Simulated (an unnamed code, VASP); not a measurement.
# Hf (Hafnium) in two plane-wave programs

Wanted: the spread between two codes on one cell, functional and k mesh. The structure shown comes from an earlier run, which isn't shown and may have moved the atoms alone.

Main program and level: unnamed code; plane waves, with VASP 6.6.1 beside it; PBE.

### 1. Starting point

It takes space group P6_3/mmc (No. 194, hexagonal). The conventional cell has a = 3.205 Å, b = 3.205 Å, c = 5.066 Å, α = 90.00°, β = 90.00°, γ = 120.00°. Nearest to Hf lie 12 Hf at 3.14 to 3.21 Å.

### 2. The unnamed code: elastic constants, PBE

The unnamed code runs on its default PAW (the set named soft_2) files.

Elastic constants are differences of stresses under small strains, so they test the stress and the mesh.

input.yaml reads:

```yaml
crystal:
  lattice:
    - [3.2050830639, 0.0, 0.0]
    - [-1.6025415319, 2.7756833546, 0.0]
    - [0.0, 0.0, 5.0661742164]
  atoms:
    - { symbol: Hf, position: [0.3333333333, 0.6666666667, 0.25] }
    - { symbol: Hf, position: [0.6666666667, 0.3333333333, 0.75] }
kpoints:
  mp_grid: { grid: [21, 21, 10] }
hamiltonian:
  xc: pbe
scf:
  occupations: { method: methfessel_paxton, width: 0.25 }
output:
  forces: true
  stress: true
  eigenvalues: true
elastic:
  mode: relaxed_ion
  stencil: two_point
  amplitude: 0.01
```

Run with:

```
$ dft run input.yaml --threads 4 --pin off --max-ram 16384MiB --backend cpu --events-out ev --progress --plain --runs-dir out
```

Numbers of over 12 decimals in the logs are rounded to 6 here.

What it wrote:

```text
Engine: dft, aarch64-unknown-linux-gnu
Pseudopotentials: kind: paw
Pseudopotential: Hf, paw, valence charge 26, recommended cutoff 420 eV (normal), Hf.paw
Functional definition: PBE
  parameter kappa = 0.804
  parameter beta = 0.066725
  exchange = pbe_x(kappa = kappa, mu = beta*pi^2/3)
  correlation = pbe_c(beta = beta)
Crystal: 2 atoms, lattice volume = 45.070 Å³
Basis set: ecut = 420 eV, 881 PW (Γ), exchange–correlation on 48×48×72 points (8 copies of the dense FFT grid, shifted against one another)
Bands: 32, of which v1, the nominal top of the filled ones, is band 26 counted from 1 (25 counted from 0)
Symmetry: 24 space group operations
Space group: P63/mmc (ITA 194), of the structure as read, at distance tolerance 3.6e-5 Å
k-points: 288 of 4410
Non-local potential: Hf, projectors of the file, l = 0: 3, l = 1: 2, l = 2: 2, l = 3: 3
PAW form: soft (Blöchl's): semilocal exchange-correlation on the pseudo side does not see the compensation charge
PAW one-centre angular grid: Hf, 590 points (default); XC on 64 Gauss nodes
Initial density: superposition of atomic densities (neutral atoms: chi_scale 0, normalization atom), corrected by the library's trained network
Initial wavefunctions: pseudopotential atomic-orbital guess
Functional: x = pbe(κ = 0.804, μ = 0.219515), c = pbe(β = 0.066725)
SCF iter   1: F=—  HF=-31442.721962 eV  |F-HF|=—  |Δ(HF+E_count)|=         —  Δρ=3.20e-3  dr2=2.51e-3  ethr=1.77e-3  ⟨swp⟩=4.2  Hψ=29384  notcnv=0
preconditioner: auto → Kerker (q_TF=auto, 2.794 Å⁻¹)  [metal: Δε(μ)=0.024 eV  Ē_g=17.558 eV  σ=0.250 eV  W_gap=0.08  n_scr=22 (ndim 8)  ℏωp=38.3 eV  f_vac=0.000  D(μ)=1.50/eV (n_scr^D=8)]
SCF iter   2: F=—  HF=-31442.722241 eV  |F-HF|=—  |Δ(HF+E_count)|=   2.79e-4  S|Δr|=    0.00e0  Δρ=2.02e-3  dr2=1.10e-3  ethr=4.82e-6  ⟨swp⟩=2.1  Hψ=13812  notcnv=0
SCF iter   3: F=—  HF=-31442.722410 eV  |F-HF|=—  |Δ(HF+E_count)|=   1.69e-4  S|Δr|=    0.00e0  Δρ=3.22e-4  dr2=4.25e-5  ethr=2.11e-6  ⟨swp⟩=3.0  Hψ=16515  notcnv=0
SCF iter   4: F=—  HF=-31442.722413 eV  |F-HF|=—  |Δ(HF+E_count)|=   3.00e-6  S|Δr|=    0.00e0  Δρ=1.74e-4  dr2=8.12e-6  ethr=8.18e-8  ⟨swp⟩=2.0  Hψ=16727  notcnv=0
SCF iter   5: F=—  HF=-31442.722411 eV  |F-HF|=—  |Δ(HF+E_count)|=   1.74e-6  S|Δr|=    0.00e0  Δρ=5.68e-5  dr2=8.44e-7  ethr=1.56e-8  ⟨swp⟩=2.0  Hψ=14367  notcnv=0
SCF iter   6: F=—  HF=-31442.722411 eV  |F-HF|=—  |Δ(HF+E_count)|=   3.05e-7  S|Δr|=    0.00e0  Δρ=1.37e-5  dr2=5.29e-8  ethr=1.62e-9  ⟨swp⟩=2.1  Hψ=16720  notcnv=0
SCF iter   7: F=—  HF=-31442.722411 eV  |F-HF|=—  |Δ(HF+E_count)|=   2.13e-8  S|Δr|=    0.00e0  Δρ=3.10e-6  dr2=4.69e-9  ethr=1.02e-10  ⟨swp⟩=2.1  Hψ=16750  notcnv=0
SCF iter   8: F=—  HF=-31442.722411 eV  |F-HF|=—  |Δ(HF+E_count)|=   1.28e-9  S|Δr|=    0.00e0  Δρ=7.29e-7  dr2=2.71e-10  ethr=9.03e-12  ⟨swp⟩=2.0  Hψ=16724  notcnv=0
SCF iter   9: F=—  HF=-31442.722411 eV  |F-HF|=—  |Δ(HF+E_count)|=  8.37e-11  S|Δr|=    0.00e0  Δρ=1.87e-7  dr2=1.16e-11  ethr=5.21e-13 (applied; sched 1.00e-12)  ⟨swp⟩=2.1  Hψ=16911  notcnv=0
SCF iter  10: F=—  HF=-31442.722411 eV  |F-HF|=—  |Δ(HF+E_count)|=  1.09e-11  S|Δr|=    0.00e0  Δρ=3.61e-8  dr2=5.64e-13  ethr=2.24e-14 (applied; sched 1.00e-12)  ⟨swp⟩=2.1  Hψ=16815  notcnv=0  defer=9
[...]
SCF 1 converged in 11 iterations: F = -31442.722411 eV  dr2 = 2.39e-14
  greatest PAW one-centre occupation: 0.998 electrons in one spin orbital (limit 2), on the Hf atom at site 1 (counted from 0), in its partial waves of l = 0
Crystal: 2 atoms, lattice volume = 44.619 Å³
Basis set: ecut = 420 eV, 865 PW (Γ), exchange–correlation on 48×48×72 points (8 copies of the dense FFT grid, shifted against one another)
Symmetry: 8 space group operations
k-points: 726 of 4410
Initial density: handed on by an earlier stage of this run
Initial wavefunctions: pseudopotential atomic-orbital guess (no wavefunctions were taken with the density)
[...]
preconditioner: auto → Kerker (q_TF=auto, 2.799 Å⁻¹)  [metal: Δε(μ)=0.001 eV  Ē_g=17.009 eV  σ=0.250 eV  W_gap=0.00  n_scr=22 (ndim 8)  ℏωp=38.5 eV  f_vac=0.000  D(μ)=1.41/eV (n_scr^D=8)]
[...]
SCF 18 converged in 7 iterations: F = -31442.721661 eV  dr2 = 2.93e-14
relax step   2: F+E_penalty+E_count = -31442.72166113 eV  Δ(F+E_penalty+E_count) = +9.022e-10 eV  max|allowed force component| = 4.333e-4 eV/Å  Δτ_max = 0.0002 Å  (7 SCF iters, rejected (line search))
[...]
SCF iter   5: F=—  HF=-31442.721661 eV  |F-HF|=—  |Δ(HF+E_count)|=    0.00e0  S|Δr|=    0.00e0  Δρ=8.81e-8  dr2=2.18e-12  ethr=1.71e-14 (applied; sched 1.00e-12)  ⟨swp⟩=3.1  Hψ=75964  notcnv=0
SCF iter   6: F=—  HF=-31442.721661 eV  |F-HF|=—  |Δ(HF+E_count)|=  1.46e-11  S|Δr|=    0.00e0  Δρ=3.57e-8  dr2=3.93e-13  ethr=4.19e-15 (applied; sched 1.00e-12)  ⟨swp⟩=2.0  Hψ=67505  notcnv=0
SCF iter   7: F=-31442.721661 eV  HF=-31442.721661 eV  |F-HF|=7.28e-12  |Δ(HF+E_count)|=  1.09e-11  S|Δr|=    0.00e0  Δρ=9.77e-9  dr2=2.53e-14  ethr=1.00e-12  ⟨swp⟩=5.2  Hψ=157864  notcnv=0
SCF 19 converged in 7 iterations: F = -31442.721661 eV  dr2 = 2.53e-14
relax step   3: F+E_penalty+E_count = -31442.72166117 eV  Δ(F+E_penalty+E_count) = -4.247e-8 eV  max|allowed force component| = 5.712e-6 eV/Å  Δτ_max = 0.0001 Å  (7 SCF iters, accepted)
iter 1 solved again at ethr=1.00e-12 eV; its pass at ethr=3.10e-3 eV (dr2=8.91e-12 eV) is discarded
SCF iter   1: F=—  HF=-31442.721633 eV  |F-HF|=—  |Δ(HF+E_count)|=         —  Δρ=3.15e-7  dr2=9.31e-12  ethr=1.00e-12  ⟨swp⟩=2.4  Hψ=162829  notcnv=0
SCF iter   2: F=—  HF=-31442.721661 eV  |F-HF|=—  |Δ(HF+E_count)|=   2.85e-5  S|Δr|=    0.00e0  Δρ=1.30e-7  dr2=1.25e-12  ethr=1.79e-14 (applied; sched 1.00e-12)  ⟨swp⟩=3.0  Hψ=99729  notcnv=0
SCF iter   3: F=—  HF=-31442.721661 eV  |F-HF|=—  |Δ(HF+E_count)|=  1.46e-11  S|Δr|=    0.00e0  Δρ=9.00e-8  dr2=6.52e-13  ethr=2.40e-15 (applied; sched 1.00e-12)  ⟨swp⟩=1.2  Hψ=39979  notcnv=0
SCF iter   4: F=—  HF=-31442.721661 eV  |F-HF|=—  |Δ(HF+E_count)|=  1.09e-11  S|Δr|=    0.00e0  Δρ=6.44e-8  dr2=3.60e-13  ethr=1.25e-15 (applied; sched 1.00e-12)  ⟨swp⟩=1.0  Hψ=37315  notcnv=0
SCF iter   5: F=—  HF=-31442.721661 eV  |F-HF|=—  |Δ(HF+E_count)|=  3.64e-12  S|Δr|=    0.00e0  Δρ=3.58e-8  dr2=1.26e-13  ethr=6.93e-16 (applied; sched 1.00e-12)  ⟨swp⟩=2.0  Hψ=41843  notcnv=0
SCF iter   6: F=-31442.721661 eV  HF=-31442.721661 eV  |F-HF|=0.00e0  |Δ(HF+E_count)|=  7.28e-12  S|Δr|=    0.00e0  Δρ=2.04e-8  dr2=3.94e-14  ethr=1.00e-12  ⟨swp⟩=4.2  Hψ=123354  notcnv=0
SCF 20 converged in 6 iterations: F = -31442.721661 eV  dr2 = 3.94e-14
SCF converged after 11 iterations
Stability not checked: this state was not tested for a lower state beside it, because cold or Methfessel-Paxton smearing, or corrected tetrahedra, fill the levels in a way that the test cannot read (fill_not_monotonic; see scf.lower_state_search)
Free energy (F): -31442.722411 eV
Harris-Foulkes:  -31442.722411 eV  (|F-HF|=1.09e-11)
Internal energy: -31442.729347 eV  (E = F + TS)
E sigma→0 (E₀):  -31442.724145 eV
Entropy (-TS):   0.006936 eV (3.468 meV/atom)
Fermi energy:    19.762548 eV
--- Per-component energies (eV) ---
  E_band       = 63.374313
  E_kinetic    = 847.881381
  E_local      = -10181.411678  (includes V_loc(G=0)·N_el)
  E_nonlocal   = -2488.743904
  E_hartree    = 4786.945123
  E_xc         = -600.129711
  E_vxc        = -532.253524  (∫ρ·V_xc dr)
  E_paw        = -13855.526149  (= ΣΔE_a)
  E_vpaw       = 2844.011793  (= ΣTr[D̂ρ^β])
  E_aug_tail   = -0.000002  (compensation charges beyond the density's cutoff)
  E_ewald      = -9951.744405
  E_smearing   = 0.006936  (= −TS)
  E_closure    = -0.000000  (closes the sum)
  Σ components = -31442.722411   (vs F -31442.722411, Δ=0.00e0)
--- Forces (eV/Å), atoms counted from 1 ---
  atom   1  Hf     0.00000000     0.00000000     0.00000000
  atom   2  Hf    -0.00000000     0.00000000    -0.00000000
  max |Σ_I F_I| component: 5.55e-17 eV/Å
--- Stress (GPa, compression-positive) ---
       -0.003723       0.000000       0.000000
        0.000000      -0.003723       0.000000
        0.000000       0.000000      -0.022061
  P = ⅓ Tr σ = -0.0098 GPa (-0.098 kbar)
--- Band table (eV; the first three rows and the last of 288) ---
  k-point 0: bands = [... 22 lower, 12.3942, 16.0591, 20.3637, 20.9160, 20.9160, 21.2035, 21.7329, 21.7329, ... 2 higher]
  k-point 1: bands = [... 22 lower, 12.4859, 16.0108, 20.2311, 20.8590, 20.8590, 21.1223, 21.6548, 21.6548, ... 2 higher]
  k-point 2: bands = [... 22 lower, 12.7549, 15.8402, 19.9478, 20.7551, 20.7551, 20.8954, 21.4565, 21.4565, ... 2 higher]
  k-point 287: bands = [... 22 lower, 18.0014, 18.0014, 18.2920, 18.2920, 19.5377, 19.5377, 22.2601, 22.2601, ... 2 higher]
--- Elastic constants: 3 strain directions × 2 members + reference (group order 24) ---
  dense FFT box of the reference and of every strained cell: 24×24×36
  strains applied: 11, 33, 23; error gains: componentwise 1.00 (the most a stress slope's error grows in a printed constant), spectral 1.41 (1 for all six strains in a standard setting)
  C = ∂σ_k/∂η_j (tension-positive GPa; Voigt order 11 22 33 23 13 12):
       179.917     70.795     67.113      0.000      0.000     -0.000
        70.795    179.917     67.113      0.000      0.000     -0.000
        67.089     67.089    195.217      0.000      0.000      0.000
        -0.000      0.000     -0.000     53.272     -0.000      0.000
         0.000     -0.000     -0.000     -0.000     53.272     -0.000
         0.000     -0.000     -0.000     -0.000     -0.000     54.561
  reference stress σ⁰ (GPa):      0.004      0.004      0.022     -0.000     -0.000     -0.000
  C* (energy form; C + prestress term) asymmetry max|C*_kj − C*_jk| = 6.060e-3 GPa — a small one proves nothing (zero by symmetry where the batch's group is 432, −43m or m−3m); a large one is finite-difference/SCF noise where every solve meets its electron count
  moduli (Voigt/Reuss/Hill, GPa): K = 107.23/107.15/107.19   G = 55.56/55.37/55.46   E = 141.91   ν = 0.279
  mechanically stable: yes (min eigenvalue of sym C = 53.27 GPa)
  the stresses are not corrected for the forces that the relaxations left standing (`elastic.f_tol`)
  strain η (Voigt 11):  stress-route row diagonal C_11 = 179.92 GPa, energy-path curvature d²(F+E_count+ΔE)/dδ²/Ω₀ = 179.94 GPa
         δ    σ_11 (GPa)             F (eV)   n_scf  n_hpsi   n_pw
    -1.000e-2      -1.8564      -31442.7198317       6  320470    892   relax 4 steps, max|allowed force component| 4.96e-7 eV/Å
     1.000e-2       1.7419      -31442.7199268       6  329915    911   relax 3 steps, max|allowed force component| 9.62e-6 eV/Å
  strain η (Voigt 33):  stress-route row diagonal C_33 = 195.22 GPa, energy-path curvature d²(F+E_count+ΔE)/dδ²/Ω₀ = 195.17 GPa
         δ    σ_33 (GPa)             F (eV)   n_scf  n_hpsi   n_pw
    -1.000e-2      -1.9863      -31442.7196734      10  213268    899   relax 0 steps, max|allowed force component| 8.33e-17 eV/Å
     1.000e-2       1.9181      -31442.7196570       9  210971    917   relax 0 steps, max|allowed force component| 8.33e-17 eV/Å
  strain η (Voigt 23):  stress-route row diagonal C_44 = 53.27 GPa, energy-path curvature d²(F+E_count+ΔE)/dδ²/Ω₀ = 53.29 GPa
         δ    σ_23 (GPa)             F (eV)   n_scf  n_hpsi   n_pw
    -1.000e-2      -0.5327      -31442.7216612       6  530879    911   relax 3 steps, max|allowed force component| 5.71e-6 eV/Å
     1.000e-2       0.5327      -31442.7216612       6  530933    911   relax 3 steps, max|allowed force component| 5.71e-6 eV/Å
```

Wall time 3.9 min (4 threads of Arm Neoverse V2, shared host); peak memory 1.5 GiB.

Reading the cycles: dr2 is the Hartree energy of the density residual (eV), the measure of convergence; HF is the Harris–Foulkes estimate of the energy, which meets the free energy F at convergence.

(Continued in part 2 of 2.)

[Lines on the potential files, build, host, timing and source positions are cut from VASP's logs without a mark.]

[Logs are printed without paths, hosts, clocks, repeated set-up lines and the standing remarks that a program may print on its own settings, such as how far it seeks lower states.]

[Hosts, paths, dates, database ids (printed as entryN), source tags and the programs' standing remarks are cut or masked in the printed files.]

[VASP runs that did not converge can be left out without a line of their own.]
